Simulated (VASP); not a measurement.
# CoMo (P-6m2) in VASP: single point with r2SCAN

Aim: the single point of CoMo with r2SCAN.

Everything below comes from runs of VASP 6.6.1. Logs are shortened: lines on timing, memory, paths and dates and some standing lists are left out, and cuts for length are marked.

## Step 1: The cell of the first run

It takes space group P-6m2 (No. 187, hexagonal). Conventional cell: a = 2.673 Å, b = 2.673 Å, c = 4.255 Å, α = 90.00°, β = 90.00°, γ = 120.00°. Co (site symmetry -6m2) has 6 Mo at 2.63 Å and 6 Co at 2.67 Å within 3.5 Å. Mo (site symmetry -6m2) has 6 Co at 2.63 Å and 6 Mo at 2.67 Å within 3.5 Å.

## Step 2: Single point, r2SCAN, collinear spin, ferromagnetic start

Input file POSCAR:

```
CoMo
1.0
    2.6727337445     -0.0000028630      0.0000000000
   -1.3363643929      2.3146567518      0.0000000000
    0.0000000000      0.0000000000      4.2552554301
Co Mo
1 1
Direct
    0.6666666667      0.3333333333      0.5000000000
    0.3333333333      0.6666666667      0.0000000000
```

Input file INCAR.step1:

```
PREC = Accurate
ENCUT = 520
ISMEAR = -1
SIGMA = 0.05
LREAL = False
LASPH = True
NELM = 150
ISPIN = 2
MAGMOM = 2.5 0
LMAXMIX = 4
NBANDS = 22
GGA = PE
ALGO = Normal
EDIFF = 1E-4
LWAVE = True
LCHARG = False
```

Input file INCAR.step2:

```
PREC = Accurate
ENCUT = 520
EDIFF = 1E-6
ISMEAR = -1
SIGMA = 0.05
LREAL = False
LASPH = True
NELM = 150
ALGO = Normal
ISIF = 2
LWAVE = False
LCHARG = False
ISPIN = 2
MAGMOM = 2.5 0
LORBIT = 11
LMAXMIX = 4
METAGGA = R2SCAN
LMIXTAU = True
NBANDS = 22
ISTART = 1
```

Input file KPOINTS:

```
Automatic mesh
0
Gamma
  17 17 10
```

Potentials or basis: VASP PAW PBE potentials, release 64 (Co, Mo_sv).

Run with:

```bash
> cat potpaw_PBE.64/Co/POTCAR potpaw_PBE.64/Mo_sv/POTCAR > POTCAR
> cp INCAR.step1 INCAR
> mpirun -np 1 vasp_std > vasp.out
> cp INCAR.step2 INCAR
> mpirun -np 1 vasp_std > vasp.out
```

OUTCAR:

```text
PREC = Accurate
   ENCUT = 520
   EDIFF = 1E-6
   ISMEAR = -1
   LREAL = False
   LASPH = True
   NELM = 150
   ISIF = 2
   ISPIN = 2
   LORBIT = 11
   METAGGA = R2SCAN
   ISTART = 1

 ion  position               nearest neighbor table
   1  0.667  0.333  0.500-   2 2.63   2 2.63   2 2.63   2 2.63   2 2.63   2 2.63
   2  0.333  0.667  0.000-   1 2.63   1 2.63   1 2.63   1 2.63   1 2.63   1 2.63

  LATTYP: Found a hexagonal cell.
 ALAT       =     2.6727337445
 C/A-ratio  =     1.5920985167

  Lattice vectors:

 A1 = (   2.6727337445,  -0.0000028630,   0.0000000000)
 A2 = (  -1.3363643929,   2.3146567518,   0.0000000000)
 A3 = (   0.0000000000,   0.0000000000,   4.2552554301)

Analysis of symmetry for initial positions (statically):
=====================================================================
 Subroutine PRICEL returns:
 Original cell was already a primitive cell.

 Routine SETGRP: Setting up the symmetry group for a
 hexagonal supercell.

 Subroutine GETGRP returns: Found 12 space group operations
 (whereof 12 operations were pure point group operations)
 out of a pool of 24 trial point group operations.

The static configuration has the point symmetry D_3h.

Analysis of symmetry for dynamics (positions and initial velocities):
=====================================================================
 Subroutine PRICEL returns:
 Original cell was already a primitive cell.

 Routine SETGRP: Setting up the symmetry group for a
 hexagonal supercell.

 Subroutine GETGRP returns: Found 12 space group operations
 (whereof 12 operations were pure point group operations)
 out of a pool of 24 trial point group operations.

The dynamic configuration has the point symmetry D_3h.

Analysis of structural, dynamic, and magnetic symmetry:
=====================================================================
 Subroutine PRICEL returns:
 Original cell was already a primitive cell.

 Routine SETGRP: Setting up the symmetry group for a
 hexagonal supercell.

 Subroutine GETGRP returns: Found 12 space group operations
 (whereof 12 operations were pure point group operations)
 out of a pool of 24 trial point group operations.

The overall configuration has the point symmetry D_3h.

 Subroutine INISYM returns: Found 12 space group operations
 (whereof 12 operations are pure point group operations),
 and found     1 'primitive' translations

----------------------------------------------------------------------------------------

                                     Primitive cell

  volume of cell :      26.3250

  direct lattice vectors                    reciprocal lattice vectors
     2.672733744 -0.000002863  0.000000000     0.374148985  0.216014483  0.000000000
    -1.336364393  2.314656752  0.000000000     0.000000463  0.432029768  0.000000000
     0.000000000  0.000000000  4.255255430     0.000000000  0.000000000  0.235003519

  length of vectors
     2.672733745  2.672733745  4.255255430     0.432029768  0.432029768  0.235003519

  position of ions in fractional coordinates (direct lattice)
     0.666666667  0.333333333  0.500000000
     0.333333333  0.666666667  0.000000000

  ion indices of the primitive-cell ions
   primitive index   ion index
                 1           1
                 2           2

----------------------------------------------------------------------------------------

 KPOINTS: Automatic mesh

Automatic generation of k-mesh.
 Grid dimensions read from file:
 generate k-points for:   17   17   10

 Generating k-lattice:

  Cartesian coordinates                     Fractional coordinates (reciprocal lattice)
     0.022008764  0.012706734  0.000000000     0.058823529  0.000000000  0.000000000
     0.000000027  0.025413516  0.000000000     0.000000000  0.058823529  0.000000000
     0.000000000  0.000000000  0.023500352     0.000000000  0.000000000  0.100000000

  Length of vectors
     0.025413516  0.025413516  0.023500352

  Shift w.r.t. Gamma in fractional coordinates (k-lattice)
     0.000000000  0.000000000  0.000000000

 Subroutine IBZKPT returns following result:
 ===========================================

 Found    198 irreducible k-points:

 Following reciprocal coordinates:
            Coordinates               Weight
  0.000000  0.000000  0.000000      1.000000
  0.058824 -0.000000  0.000000      6.000000
  0.117647  0.000000  0.000000      6.000000
  0.176471 -0.000000  0.000000      6.000000
  0.235294  0.000000  0.000000      6.000000
  0.294118 -0.000000  0.000000      6.000000
[... 16 lines left out ...]
  0.411765  0.117647  0.000000     12.000000
  0.176471  0.176471  0.000000      6.000000
 [... further k-points ...]
   k-points           NKPTS =    198   k-points in BZ     NKDIM =    198   number of bands    NBANDS=     22
   number of dos      NEDOS =    301   number of ions     NIONS =      2
   total plane-waves  NPLWV =  12800
   dimension x,y,z NGX =    20 NGY =   20 NGZ =   32
   dimension x,y,z NGXF=    40 NGYF=   40 NGZF=   64
   ions per type =               1   1
   NGX,Y,Z   is equivalent  to a cutoff of  12.44, 12.44, 12.50 a.u.
   NGXF,Y,Z  is equivalent  to a cutoff of  24.88, 24.88, 25.00 a.u.
 SYSTEM =  unknown system
   PREC   = accura    normal or accurate (medium, high low for compatibility)
   ISTART =      1    job   : 0-new  1-cont  2-samecut
   ICHARG =      0    charge: 1-file 2-atom 10-const
   ISPIN  =      2    spin polarized calculation?
   LNONCOLLINEAR =      F non collinear calculations
   LSORBIT =      F    spin-orbit coupling
   LASPH  =      T    aspherical Exc in radial PAW
   ENCUT  =  520.0 eV  38.22 Ry    6.18 a.u.   4.97  4.97  7.91*2*pi/ulx,y,z
   NELM   =    150;   NELMIN=  2; NELMDL=  0     # of ELM steps
   EDIFF  = 0.1E-05   stopping-criterion for ELM
   LREAL  =      F    real-space projection
   EDIFFG = 0.1E-04   stopping-criterion for IOM
   NSW    =      0    number of steps for IOM
   IBRION =     -1    ionic relax: 0-MD 1-quasi-New 2-CG
   NFREE  =      0    steps in history (QN), initial steepest desc. (CG)
   ISIF   =      2    stress and relaxation
   ISYM   =      2    0-nonsym 1-usesym 2-fastsym
   POTIM  = 0.5000    time-step for ionic-motion
   TEBEG  =    0.0;   TEEND  =   0.0 temperature during run
   PSTRESS=    0.0 pullay stress
   NELECT =      23.0000    total number of electrons
   NUPDOWN=      -1.0000    fix difference up-down
   EMIN   =  10.00;   EMAX   =-10.00  energy-range for DOS
   EFERMI =   0.00;   METHOD = LEGACY
   ISMEAR =    -1;   SIGMA  =   0.05  broadening in eV -4-tet -1-fermi 0-gaus
   EFERMI_NEDOS =   21; number of points for ismear=-14 and -15
   IALGO  =     38    algorithm
   IMIX   =      4    mixing-type and parameters
     AMIX     =   0.40;   BMIX     =  1.00
     AMIX_MAG =   1.60;   BMIX_MAG =  1.00
  volume/ion in A,a.u.               =      13.16        88.82
  Fermi-wavevector in a.u.,A,eV,Ry     =   1.565050  2.957516 33.325859  2.449382
  Thomas-Fermi vector in A             =   2.667583
   LORBIT       =     11    0 simple, 1 ext, 2 COOP (PROOUT), +10 PAW based schemes
   METAGGA = R2SCAN    functional components
   LHFCALC =     F    Hartree Fock is set to
   AEXX    =    0.0000 exact exchange contribution
   IVDW    =     0    specifies the selected vdW correction
   LEPSILON=     F    determine dielectric tensor
   LRPA    =     F    only Hartree local field effects (RPA)
 spin polarized calculation
  energy-cutoff  :      520.00
  volume of cell :       26.32
 maximum number of plane-waves:       729
 NGX is ok and might be reduce to    20
   NGX =  9   NGY =  9   NGZ = 15

 number of electron      23.0000000 magnetization       1.0451922

 Free energy of the ion-electron system (eV)
  ---------------------------------------------------
  ext. energy  EPLUGINS =         0.00000000
  ---------------------------------------------------
  free energy    TOTEN  =       -38.60235361 eV

  energy without entropy =      -38.58416649  energy(sigma->0) =      -38.59326005

 E-fermi :  11.4345     XC(G=0): -14.6368

 val. band max:       11.4330422350   @ k =   0.2941   0.2353   0.0000
 cond. band min:      11.4379683228   @ k =   0.2353   0.0588   0.4000
 fundamental gap:      0.0049260877
 Fermi energy:        11.4344945640

 spin component 1

 k-point     1 :       0.0000    0.0000    0.0000
  band No.  band energies     occupation
      1     -51.3749      1.00000
      2     -24.7457      1.00000
      3     -23.7587      1.00000
      4     -23.7587      1.00000
      5       3.3315      1.00000
      6       6.1969      1.00000
[... 14 lines left out ...]
     21      33.9989      0.00000
     22      33.9991      0.00000

 k-point     2 :       0.0588   -0.0000    0.0000
  band No.  band energies     occupation
      1     -51.3644      1.00000
      2     -24.7364      1.00000
      3     -23.8230      1.00000
      4     -23.7729      1.00000
      5       3.4589      1.00000
      6       6.3065      1.00000
[... 542 lines left out ...]
 k-point    24 :       0.1765    0.1765    0.0000
  band No.  band energies     occupation
      1     -51.1613      1.00000
      2     -24.8778      1.00000
      3     -24.5545      1.00000
      4     -24.1533      1.00000
      5       6.0940      1.00000
      6       7.5714      1.00000
[... 14 lines left out ...]
     21      32.9757      0.00000
     22      33.7301      0.00000

 [... further k-points ...]

 spin component 2

 k-point     1 :       0.0000    0.0000    0.0000
  band No.  band energies     occupation
      1     -51.4366      1.00000
      2     -24.8627      1.00000
      3     -23.8018      1.00000
      4     -23.8018      1.00000
      5       3.0933      1.00000
      6       6.4292      1.00000
[... 14 lines left out ...]
     21      34.2723      0.00000
     22      34.2723      0.00000

 k-point     2 :       0.0588   -0.0000    0.0000
  band No.  band energies     occupation
      1     -51.4262      1.00000
      2     -24.8532      1.00000
      3     -23.8659      1.00000
      4     -23.8159      1.00000
      5       3.2198      1.00000
      6       6.5551      1.00000
[... 542 lines left out ...]
 k-point    24 :       0.1765    0.1765    0.0000
  band No.  band energies     occupation
      1     -51.2237      1.00000
      2     -24.9184      1.00000
      3     -24.6690      1.00000
      4     -24.1953      1.00000
      5       5.9123      1.00000
      6       8.1250      1.00000
[... 14 lines left out ...]
     21      32.8345      0.00000
     22      33.7950      0.00000

 [... further k-points ...]
[... 5 lines left out ...]
  --------------------------------------------------------------------------------------
  -------------------------------------------------------------------------------------
  Total        0.1236904      0.1236904      0.0351046     -0.0000000      0.0000000      0.0000000
  in kB        7.5279878      7.5279878      2.1365223     -0.0000000      0.0000000      0.0000000
  external PRESSURE =       5.7308326 kB  Pullay stress =       0.0000000 kB

 VOLUME and BASIS-vectors are now :
 -----------------------------------------------------------------------------
  energy-cutoff  :      520.00
  volume of cell :       26.32
      direct lattice vectors                 reciprocal lattice vectors
     2.672733744 -0.000002863  0.000000000     0.374148985  0.216014483  0.000000000
    -1.336364393  2.314656752  0.000000000     0.000000463  0.432029768  0.000000000
     0.000000000  0.000000000  4.255255430     0.000000000  0.000000000  0.235003519

 POSITION                                       TOTAL-FORCE (eV/Angst)
 -----------------------------------------------------------------------------------
      1.33637      0.77155      2.12763         0.000000      0.000000      0.000000
      0.00000      1.54310      0.00000        -0.000000     -0.000000      0.000000
 -----------------------------------------------------------------------------------
    total drift:                               -0.000002      0.000001      0.000000

  FREE ENERGIE OF THE ION-ELECTRON SYSTEM (eV)
  ---------------------------------------------------
  free  energy   TOTEN  =       -38.6023536075 eV

  energy  without entropy=      -38.5841664886  energy(sigma->0) =      -38.59326005

 total charge

# of ion       s       p       d       tot
------------------------------------------
    1        0.493   0.531   7.258   8.281
    2        2.406   6.203   3.990  12.600
--------------------------------------------------
tot          2.899   6.734  11.248  20.881

 magnetization (x)

# of ion       s       p       d       tot
------------------------------------------
    1       -0.003  -0.020   1.239   1.216
    2       -0.006  -0.017  -0.067  -0.090
--------------------------------------------------
tot         -0.009  -0.037   1.172   1.125
```

Wall time 21 min (1 thread of AMD EPYC 7R13, shared host); peak memory 0.26 GiB.

Results:

```
Free energy                                           : -38.6024 eV
Pressure                                              : 0.6 GPa
Net moment                                            : 1.05 μB per cell
Site moments                                          : Co +1.22; Mo -0.09 μB
Valence electrons inside the program's atomic spheres : Co 8.28; Mo 12.60
```

Levels at points of the mesh, in eV from the Fermi level:
Spin up:
```
           k point  band 8  band 9  band 10  band 11  band 12  band 13  band 14  band 15  band 16  band 17
(0.00, 0.00, 0.00)   -2.56   -2.14    -1.68    -1.68    -0.56    -0.56     1.13     3.12     3.12    10.14
(0.00, 0.00, 0.50)   -2.65   -2.65    -2.02    -2.02    -1.81     0.03     0.03     3.05     3.05    13.44
```
Spin down:
```
           k point  band 7  band 8  band 9  band 10  band 11  band 12  band 13  band 14  band 15  band 16
(0.00, 0.00, 0.00)   -0.89   -0.89   -0.77    -0.52    -0.52    -0.33    -0.33     0.92     3.11     3.11
(0.00, 0.00, 0.50)   -2.00   -1.34   -1.34    -1.18    -0.86    -0.86     0.61     0.61     3.09     3.09
```

Caveat: the PAW data sets were made with another functional, which shifts forces and pressure a little.
